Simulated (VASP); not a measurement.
# Ga11RuO18 (a cell with a defect) in VASP: further runs

The runs below take Ga11RuO18 (a cell with a defect) through single point, with PBE.

Program: VASP 6.6.1. These are calculated values, not measurements. Logs are shortened: lines on timing, memory, paths and dates and some standing lists are left out, and cuts for length are marked.

## (1) The cell of the first run

The cell holds a defect, 30 atoms: a = 9.250 Å, b = 5.877 Å, c = 6.416 Å, α = 103.29°, β = 103.90°, γ = 90.00°.

## (2) Single point, PBE, collinear spin, ferromagnetic start

The input, INCAR:

```
SYSTEM = Ga11RuO18
PREC = Accurate
ENCUT = 520
EDIFF = 1E-6
ISMEAR = 0
SIGMA = 0.01
LREAL = .FALSE.
LASPH = .TRUE.
NELM = 200
ALGO = Normal
ISIF = 2
LWAVE = .FALSE.
LCHARG = .FALSE.
ISPIN = 2
MAGMOM = 0 0 0 0 0 0 0 0 0 0 0 0 0 0 0 0 0.02 0.07 0 0 0.01 0 0.02 0 0 0 0 0 0 0.66
LORBIT = 11
NUPDOWN = 1.0
LMAXMIX = 4
GGA = PE
NBANDS = 158
GGA_COMPAT = .FALSE.
```

The input, KPOINTS:

```
Automatic mesh
0
Gamma
  1 1 1
  0.25 0.25 0.25
```

The input, POSCAR:

```
Ga11RuO18
1.0
    0.0000000000      9.2496621786      0.0000000000
   -1.3977182419      0.0000000000      5.7085775531
    6.2279771498     -1.5416103631      0.0067278629
Ga O Ru
11 18 1
Direct
    0.1119366553      0.6838220913      0.6825224346
    0.2167779175      0.3108668983      0.3132231429
    0.3023150250      0.2025179506      0.8184558809
    0.0294261075      0.7928228215      0.1795934502
    0.5540813086      0.3111098636      0.3121467467
    0.6373403400      0.2019033535      0.8170911682
    0.3621748165      0.7958934993      0.1824517805
    0.7821471004      0.6834191794      0.6816554690
    0.8862950061      0.3139561646      0.3139482458
    0.9694921043      0.2035485218      0.8171816900
    0.6988415598      0.7938921299      0.1809613335
    0.1680066303      0.7437232573      0.0091542206
    0.1642933413      0.2550009065      0.9902190114
    0.2691601307      0.4346302843      0.6512834291
    0.0564315689      0.5606583164      0.3433697726
    0.0537001994      0.1073092467      0.3265299331
    0.2734138246      0.8900081406      0.6680121215
    0.5019248798      0.7460911374      0.0132980800
    0.4982768034      0.2552562751      0.9870915053
    0.6146110202      0.4341520236      0.6500535191
    0.3907470896      0.5576787300      0.3430542610
    0.3880016077      0.1103572837      0.3273679621
    0.6159205221      0.8897207710      0.6662233376
    0.8348215493      0.7434423550      0.0067632036
    0.8321467129      0.2555327389      0.9895750684
    0.9422535362      0.4351838014      0.6515837616
    0.7250063650      0.5602611423      0.3425472936
    0.7221919152      0.1085202522      0.3252005808
    0.9450146189      0.8895574389      0.6691450356
    0.4467760945      0.6723946178      0.6808475102
```

Potentials or basis: VASP PAW PBE potentials, release 64 (Ga_d, O, Ru_pv).

On the command line:

```console
$ cat potpaw_PBE.64/Ga_d/POTCAR potpaw_PBE.64/O/POTCAR potpaw_PBE.64/Ru_pv/POTCAR > POTCAR
$ mpirun -np 1 vasp_std > vasp.out
```

OUTCAR:

```text
SYSTEM = Ga11RuO18
   PREC = Accurate
   ENCUT = 520
   EDIFF = 1E-6
   ISMEAR = 0
   LREAL = .FALSE.
   LASPH = .TRUE.
   NELM = 200
   ISIF = 2
   ISPIN = 2
   LORBIT = 11
   NUPDOWN = 1.0
   GGA = PE

 ion  position               nearest neighbor table
   1  0.112  0.684  0.683-  17 1.96  29 1.96  12 1.98  15 2.06  14 2.07  26 2.09  30 3.10
   2  0.217  0.311  0.313-  16 1.96  13 1.96  22 1.97  14 2.06  15 2.10  21 2.11
   3  0.302  0.203  0.818-  17 1.85  19 1.86  13 1.86  14 1.90
   4  0.029  0.793  0.180-  24 1.86  12 1.86  16 1.86  15 1.89
   5  0.554  0.311  0.312-  28 1.96  22 1.97  19 1.97  20 2.06  27 2.10  21 2.11
   6  0.637  0.202  0.817-  23 1.85  25 1.86  19 1.86  20 1.90
   7  0.362  0.796  0.182-  12 1.85  22 1.85  18 1.86  21 1.90
   8  0.782  0.683  0.682-  23 1.96  29 1.96  24 1.97  27 2.06  20 2.07  26 2.09  30 3.10
   9  0.886  0.314  0.314-  28 1.96  16 1.97  25 1.97  26 2.05  15 2.08  27 2.09
  10  0.969  0.204  0.817-  29 1.86  25 1.86  13 1.86  26 1.89
  11  0.699  0.794  0.181-  28 1.85  24 1.86  18 1.86  27 1.88
  12  0.168  0.744  0.009-   7 1.85   4 1.86   1 1.98
  13  0.164  0.255  0.990-  10 1.86   3 1.86   2 1.96
  14  0.269  0.435  0.651-   3 1.90   2 2.06   1 2.07  30 2.10
  15  0.056  0.561  0.343-   4 1.89   1 2.06   9 2.08   2 2.10
  16  0.054  0.107  0.327-   4 1.86   2 1.96   9 1.97
  17  0.273  0.890  0.668-   3 1.85   1 1.96  30 2.05
  18  0.502  0.746  0.013-   7 1.86  11 1.86  30 2.01
  19  0.498  0.255  0.987-   3 1.86   6 1.86   5 1.97
  20  0.615  0.434  0.650-   6 1.90   5 2.06   8 2.07  30 2.10
  21  0.391  0.558  0.343-   7 1.90  30 2.05   5 2.11   2 2.11
  22  0.388  0.110  0.327-   7 1.85   2 1.97   5 1.97
  23  0.616  0.890  0.666-   6 1.85   8 1.96  30 2.05
  24  0.835  0.743  0.007-  11 1.86   4 1.86   8 1.97
  25  0.832  0.256  0.990-  10 1.86   6 1.86   9 1.97
  26  0.942  0.435  0.652-  10 1.89   9 2.05   1 2.09   8 2.09
  27  0.725  0.560  0.343-  11 1.88   8 2.06   9 2.09   5 2.10
  28  0.722  0.109  0.325-  11 1.85   5 1.96   9 1.96
  29  0.945  0.890  0.669-  10 1.86   1 1.96   8 1.96
  30  0.447  0.672  0.681-  18 2.01  17 2.05  21 2.05  23 2.05  14 2.10  20 2.10   1 3.10   8 3.10

  LATTYP: Found a triclinic cell.
 ALAT       =     5.8771995001
 B/A-ratio  =     1.6412011400
 C/A-ratio  =     2.7541529841
 COS(alpha) =     0.0064926566
 COS(beta)  =     0.5439765010
 COS(gamma) =     0.7621873503

  Lattice vectors:

 A1 = (   1.3977182419,   0.0000000000,  -5.7085775531)
 A2 = (   7.6256953917,  -1.5416103631,  -5.7018496902)
 A3 = (  -9.6605178158,  -6.1664414524, -11.4306108320)

Analysis of symmetry for initial positions (statically):
=====================================================================
 Subroutine PRICEL returns:
 Original cell was already a primitive cell.

 Routine SETGRP: Setting up the symmetry group for a
 triclinic supercell.

 Subroutine GETGRP returns: Found  1 space group operations
 (whereof  1 operations were pure point group operations)
 out of a pool of  2 trial point group operations.

The static configuration has the point symmetry C_1 .

Analysis of symmetry for dynamics (positions and initial velocities):
=====================================================================
 Subroutine PRICEL returns:
 Original cell was already a primitive cell.

 Routine SETGRP: Setting up the symmetry group for a
 triclinic supercell.

 Subroutine GETGRP returns: Found  1 space group operations
 (whereof  1 operations were pure point group operations)
 out of a pool of  2 trial point group operations.

The dynamic configuration has the point symmetry C_1 .

Analysis of structural, dynamic, and magnetic symmetry:
=====================================================================
 Subroutine PRICEL returns:
 Original cell was already a primitive cell.

 Routine SETGRP: Setting up the symmetry group for a
 triclinic supercell.

 Subroutine GETGRP returns: Found  1 space group operations
 (whereof  1 operations were pure point group operations)
 out of a pool of  2 trial point group operations.

The overall configuration has the point symmetry C_1 .

 Subroutine INISYM returns: Found  1 space group operations
 (whereof  1 operations are pure point group operations),
 and found     1 'primitive' translations

----------------------------------------------------------------------------------------

                                     Primitive cell

  volume of cell :     328.9392

[... 91 lines left out ...]
  Shift w.r.t. Gamma in fractional coordinates (k-lattice)
     0.250000000  0.250000000  0.250000000

 Subroutine IBZKPT returns following result:
 ===========================================

 Found      1 irreducible k-points:

 Following reciprocal coordinates:
            Coordinates               Weight
  0.250000  0.250000  0.250000      2.000000
   k-points           NKPTS =      1   k-points in BZ     NKDIM =      1   number of bands    NBANDS=    158
   number of dos      NEDOS =    301   number of ions     NIONS =     30
   total plane-waves  NPLWV = 161280
   dimension x,y,z NGX =    70 NGY =   48 NGZ =   48
   dimension x,y,z NGXF=   140 NGYF=   96 NGZF=   96
   ions per type =              11  18   1
   NGX,Y,Z   is equivalent  to a cutoff of  12.58, 13.58, 12.44 a.u.
   NGXF,Y,Z  is equivalent  to a cutoff of  25.16, 27.16, 24.87 a.u.
 SYSTEM =  Ga11RuO18
   PREC   = accura    normal or accurate (medium, high low for compatibility)
   ISTART =      0    job   : 0-new  1-cont  2-samecut
   ICHARG =      2    charge: 1-file 2-atom 10-const
   ISPIN  =      2    spin polarized calculation?
   LNONCOLLINEAR =      F non collinear calculations
   LSORBIT =      F    spin-orbit coupling
   LASPH  =      T    aspherical Exc in radial PAW
   ENCUT  =  520.0 eV  38.22 Ry    6.18 a.u.  17.20 10.93 11.93*2*pi/ulx,y,z
   NELM   =    200;   NELMIN=  2; NELMDL= -5     # of ELM steps
   EDIFF  = 0.1E-05   stopping-criterion for ELM
   LREAL  =      F    real-space projection
   EDIFFG = 0.1E-04   stopping-criterion for IOM
   NSW    =      0    number of steps for IOM
   IBRION =     -1    ionic relax: 0-MD 1-quasi-New 2-CG
   NFREE  =      0    steps in history (QN), initial steepest desc. (CG)
   ISIF   =      2    stress and relaxation
   ISYM   =      2    0-nonsym 1-usesym 2-fastsym
   POTIM  = 0.5000    time-step for ionic-motion
   TEBEG  =    0.0;   TEEND  =   0.0 temperature during run
   PSTRESS=    0.0 pullay stress
   NELECT =     265.0000    total number of electrons
   NUPDOWN=       1.0000    fix difference up-down
   EMIN   =  10.00;   EMAX   =-10.00  energy-range for DOS
   EFERMI =   0.00;   METHOD = LEGACY
   ISMEAR =     0;   SIGMA  =   0.01  broadening in eV -4-tet -1-fermi 0-gaus
   EFERMI_NEDOS =   21; number of points for ismear=-14 and -15
   IALGO  =     38    algorithm
   IMIX   =      4    mixing-type and parameters
     AMIX     =   0.40;   BMIX     =  1.00
     AMIX_MAG =   1.60;   BMIX_MAG =  1.00
  volume/ion in A,a.u.               =      10.96        73.99
  Fermi-wavevector in a.u.,A,eV,Ry     =   1.523298  2.878616 31.571465  2.320437
  Thomas-Fermi vector in A             =   2.631760
   LORBIT       =     11    0 simple, 1 ext, 2 COOP (PROOUT), +10 PAW based schemes
   GGA     = PE    functional components
   LHFCALC =     F    Hartree Fock is set to
   AEXX    =    0.0000 exact exchange contribution
   IVDW    =     0    specifies the selected vdW correction
   LEPSILON=     F    determine dielectric tensor
   LRPA    =     F    only Hartree local field effects (RPA)
 spin polarized calculation
 Gauss-broadening in eV      SIGMA  =   0.01
  energy-cutoff  :      520.00
  volume of cell :      328.94
 maximum number of plane-waves:      8866
 NGX is ok and might be reduce to    70
   NGX = 35   NGY = 21   NGZ = 23

 number of electron     264.9999943 magnetization       0.9999633

 Free energy of the ion-electron system (eV)
  ---------------------------------------------------
  ext. energy  EPLUGINS =         0.00000000
  ---------------------------------------------------
  free energy    TOTEN  =      -182.27350342 eV

  energy without entropy =     -182.27350342  energy(sigma->0) =     -182.27350342

 E-fermi :   5.8453     XC(G=0): -11.4364

 val. band max:        5.7407722652   @ k =   0.2500   0.2500   0.2500
 cond. band min:       6.1708384967   @ k =   0.2500   0.2500   0.2500
 fundamental gap:      0.4300662315
 Fermi energy:         5.6103867815

 spin component 1

 k-point     1 :       0.2500    0.2500    0.2500
  band No.  band energies     occupation
      1     -37.7337      1.00000
      2     -37.5078      1.00000
      3     -36.9972      1.00000
      4     -14.6890      1.00000
      5     -14.5040      1.00000
      6     -14.3272      1.00000
[... 136 lines left out ...]
    143      10.1970      0.00000
    144      10.4308      0.00000
 Fermi energy:         5.8453256266

 spin component 2

 k-point     1 :       0.2500    0.2500    0.2500
  band No.  band energies     occupation
      1     -36.8764      1.00000
      2     -36.7300      1.00000
      3     -36.7179      1.00000
      4     -14.6827      1.00000
      5     -14.4931      1.00000
      6     -14.3143      1.00000
[... 136 lines left out ...]
    143      10.2106      0.00000
    144      10.4460      0.00000
 [bands above 144 left out]

------------------------ aborting loop because EDIFF is reached ----------------------------------------

  FORCE on cell =-STRESS in cart. coord.  units (eV):
  Direction    XX          YY          ZZ          XY          YZ          ZX
  --------------------------------------------------------------------------------------
  -------------------------------------------------------------------------------------
  Total        3.7581196      5.9922791      3.6368694      0.3587006      0.3530258      0.8903023
  in kB       18.3048231     29.1868330     17.7142448      1.7471372      1.7194969      4.3364310
  external PRESSURE =      21.7353003 kB  Pullay stress =       0.0000000 kB

 VOLUME and BASIS-vectors are now :
 -----------------------------------------------------------------------------
  energy-cutoff  :      520.00
  volume of cell :      328.94
      direct lattice vectors                 reciprocal lattice vectors
     0.000000000  9.249662179  0.000000000     0.026753887  0.108112056  0.006550563
    -1.397718242  0.000000000  5.708577553    -0.000189185  0.000000000  0.175128666
     6.227977150 -1.541610363  0.006727863     0.160523321  0.000000000  0.039303377

 POSITION                                       TOTAL-FORCE (eV/Angst)
 -----------------------------------------------------------------------------------
      3.29494     -0.01681      3.90824         0.008898      0.002097      0.000528
      1.51624      1.52225      1.77672         0.002782      0.002494      0.001459
      4.81426      1.53457      1.16160        -0.005028      0.004441     -0.009113
      0.01036     -0.00468      4.52710         0.008208      0.001665      0.005132
      1.50920      4.64386      1.77809        -0.007929     -0.005345     -0.001803
      4.80662      4.63555      1.15808        -0.011901     -0.007477     -0.003439
[... 22 lines left out ...]
      2.92407      7.70951      5.08261        -0.023298      0.000620      0.010228
      3.30048      3.08293      3.84300         0.007363     -0.016990     -0.001892
 -----------------------------------------------------------------------------------
    total drift:                               -0.005703     -0.000857     -0.001969

  FREE ENERGIE OF THE ION-ELECTRON SYSTEM (eV)
  ---------------------------------------------------
  free  energy   TOTEN  =      -182.2735034184 eV

  energy  without entropy=     -182.2735034184  energy(sigma->0) =     -182.27350342

 total charge

# of ion       s       p       d       tot
------------------------------------------
    1        0.664   0.682  10.223  11.569
    2        0.661   0.679  10.218  11.559
    3        0.731   0.820  10.243  11.794
    4        0.729   0.829  10.250  11.807
    5        0.658   0.676  10.217  11.551
    6        0.730   0.822  10.244  11.796
[... 22 lines left out ...]
   29        1.555   3.495   0.000   5.049
   30        0.289   6.268   5.861  12.418
--------------------------------------------------
tot         35.956  77.521 118.442 231.919

 magnetization (x)

# of ion       s       p       d       tot
------------------------------------------
    1       -0.001   0.000   0.000  -0.001
    2        0.000   0.000   0.000   0.001
    3        0.000   0.001   0.001   0.001
    4       -0.000  -0.000   0.000  -0.000
    5        0.001   0.001   0.000   0.002
    6        0.001   0.000   0.001   0.002
[... 22 lines left out ...]
   29       -0.000  -0.000   0.000  -0.000
   30        0.005   0.006   0.796   0.807
--------------------------------------------------
tot          0.008   0.122   0.801   0.931
```

Wall time 7.8 min (1 thread of Oxide Virtual Turin-like, shared host); peak memory 0.5 GiB.

Results:

```
Free energy                                           : -182.2735 eV
Pressure                                              : 2.2 GPa
Largest force                                         : 0.040 eV/Å
Net moment                                            : 1.00 μB per cell
Site moments                                          : Ga -0.00, +0.00, +0.01 (each value once); O +0.00, -0.00, +0.02, +0.06, +0.01 (each value once); Ru +0.81 μB
Valence electrons inside the program's atomic spheres : Ga 11.57, 11.56, 11.79, 11.81, 11.55, 11.80 (each value once); O 5.07, 5.08, 5.03, 5.04, 5.05, 5.06 (each value once); Ru 12.42
```

Forces in eV/Å, atoms in the order of the input:
```
Ga   0.009  0.002  0.001
Ga   0.003  0.002  0.001
Ga  -0.005  0.004 -0.009
Ga   0.008  0.002  0.005
Ga  -0.008 -0.005 -0.002
Ga  -0.012 -0.007 -0.003
Ga   0.007 -0.002  0.009
Ga   0.004 -0.008  0.000
Ga  -0.008  0.002 -0.003
Ga  -0.005  0.006 -0.001
Ga   0.005 -0.008  0.000
O   -0.012 -0.001 -0.008
O    0.014 -0.002  0.008
O    0.002  0.011  0.016
O   -0.005 -0.003  0.003
O    0.018  0.000 -0.010
O   -0.021  0.025  0.001
O   -0.036  0.002 -0.015
O    0.008  0.004  0.007
O    0.010 -0.004  0.009
O    0.017  0.009  0.007
O    0.022  0.005 -0.009
O   -0.020 -0.018 -0.002
O   -0.012  0.001 -0.006
O    0.013 -0.003  0.005
O    0.008  0.001 -0.002
O   -0.006 -0.001  0.002
O    0.018  0.001 -0.012
O   -0.023  0.001  0.010
Ru   0.007 -0.017 -0.002
```

Caveat: the k points lie up to 1.10 Å⁻¹ apart, too coarse for converged energies, forces and pressures; the total moment is fixed, so each spin has its own Fermi level and the state may be an excited one.

## (3) Single point, PBE, collinear spin, ferromagnetic start

The input, INCAR:

```
SYSTEM = Ga11RuO18
PREC = Accurate
ENCUT = 520
EDIFF = 1E-6
ISMEAR = 0
SIGMA = 0.01
LREAL = .False.
LASPH = .True.
NELM = 200
ALGO = Normal
ISIF = 2
LWAVE = .False.
LCHARG = .False.
ISPIN = 2
MAGMOM = 0 0 0 0 0 0 0.01 0 0 0 0 0.01 0 0.01 0.01 0 0.09 0.12 0 0.01 0.04 0.01 0.09 0.01 0 0 0.01 0.01 0 1.2
LORBIT = 11
NUPDOWN = 2.0
LMAXMIX = 4
GGA = PE
NBANDS = 158
NELECT = 264.0
GGA_COMPAT = .False.
```

KPOINTS is that of step 2.

The input, POSCAR:

```
Ga11RuO18
1.0
    0.0000000000      9.2496621786      0.0000000000
   -1.3977182419      0.0000000000      5.7085775531
    6.2279771498     -1.5416103631      0.0067278629
Ga O Ru
11 18 1
Direct
    0.1096705987      0.6839905471      0.6823041508
    0.2141883750      0.3120173316      0.3102991605
    0.3034895772      0.2104008090      0.8203228548
    0.0296101939      0.7934834577      0.1796727887
    0.5565020457      0.3133008471      0.3122360051
    0.6375758906      0.2094147498      0.8215245785
    0.3606217579      0.8058589967      0.1805434779
    0.7851906478      0.6838933398      0.6835492937
    0.8868978391      0.3114488231      0.3149292759
    0.9692625733      0.2043838340      0.8171594681
    0.7003584218      0.7944504604      0.1829350524
    0.1680007762      0.7459549189      0.0080600073
    0.1647250051      0.2573780553      0.9888681567
    0.2732176054      0.4424289117      0.6528810390
    0.0588958983      0.5615772991      0.3449082914
    0.0557435618      0.1075915325      0.3301589822
    0.2797611923      0.8911680981      0.6768531897
    0.5006197004      0.7448868175      0.0070609173
    0.4983175493      0.2599288260      0.9898493709
    0.6119463864      0.4417582746      0.6537312943
    0.3928635493      0.5753498799      0.3515625663
    0.3890323220      0.1194900565      0.3272869991
    0.6135853035      0.8907965658      0.6763219148
    0.8348133914      0.7442485075      0.0074231445
    0.8321636736      0.2555239874      0.9905544207
    0.9418926475      0.4360186567      0.6511403029
    0.7227099152      0.5616957450      0.3444883618
    0.7214966447      0.1080415385      0.3284436951
    0.9448639937      0.8908274621      0.6674993737
    0.4473052680      0.6797495592      0.6811643175
```

Potentials or basis: VASP PAW PBE potentials, release 64 (Ga_d, O, Ru_pv).

On the command line:

```console
$ cat potpaw_PBE.64/Ga_d/POTCAR potpaw_PBE.64/O/POTCAR potpaw_PBE.64/Ru_pv/POTCAR > POTCAR
$ mpirun -np 1 vasp_std > vasp.out
```

Wall time 7.2 min (1 thread of Oxide Virtual Turin-like, shared host); peak memory 0.5 GiB.

Results (log left out):

| Item | Value |
| --- | --- |
| Free energy | -187.7382 eV |
| Largest force | 0.035 eV/Å |
| Net moment | 2.00 μB per cell |
| Site moments | Ga -0.00, +0.01, +0.00, +0.02 (each value once); O +0.01, +0.00, +0.08, +0.10, +0.03, -0.00 (each value once); Ru +1.46 μB |
| Valence electrons inside the program's atomic spheres | Ga 11.54, 11.53, 11.76, 11.78, 11.55, 11.52, 11.77 (each value once); O 5.07, 5.02, 5.03, 5.04, 5.01, 5.06 (each value once); Ru 12.33 |

Forces in eV/Å, atoms in the order of the input:
```
Ga   0.005  0.000  0.000
Ga  -0.003  0.011  0.008
Ga  -0.003 -0.003 -0.001
Ga   0.005 -0.004  0.005
Ga   0.000 -0.009  0.005
Ga  -0.006  0.006  0.000
Ga   0.003 -0.002 -0.001
Ga   0.007  0.001  0.001
Ga  -0.005  0.000  0.003
Ga  -0.007 -0.001 -0.004
Ga   0.007  0.006  0.004
O   -0.010  0.003 -0.008
O    0.007  0.001  0.005
O    0.002  0.008  0.010
O   -0.006 -0.003  0.002
O    0.022  0.001 -0.012
O   -0.016  0.012 -0.005
O   -0.033 -0.001 -0.011
O    0.009 -0.005  0.004
O    0.004 -0.009  0.010
O    0.013  0.002 -0.008
O    0.022  0.005  0.001
O   -0.015 -0.010 -0.002
O   -0.011 -0.003 -0.007
O    0.010 -0.001  0.007
O    0.005  0.000 -0.003
O   -0.008  0.003  0.002
O    0.020 -0.002 -0.012
O   -0.023 -0.001  0.011
Ru   0.006 -0.003 -0.003
```

Caveat: the k points lie up to 1.10 Å⁻¹ apart, too coarse for converged energies, forces and pressures; the cell carries a net charge on a neutralising background, which shifts energy and pressure; the cell is charged against a uniform background, so pressure and absolute levels hang on convention; the total moment is fixed, so each spin has its own Fermi level and the state may be an excited one.
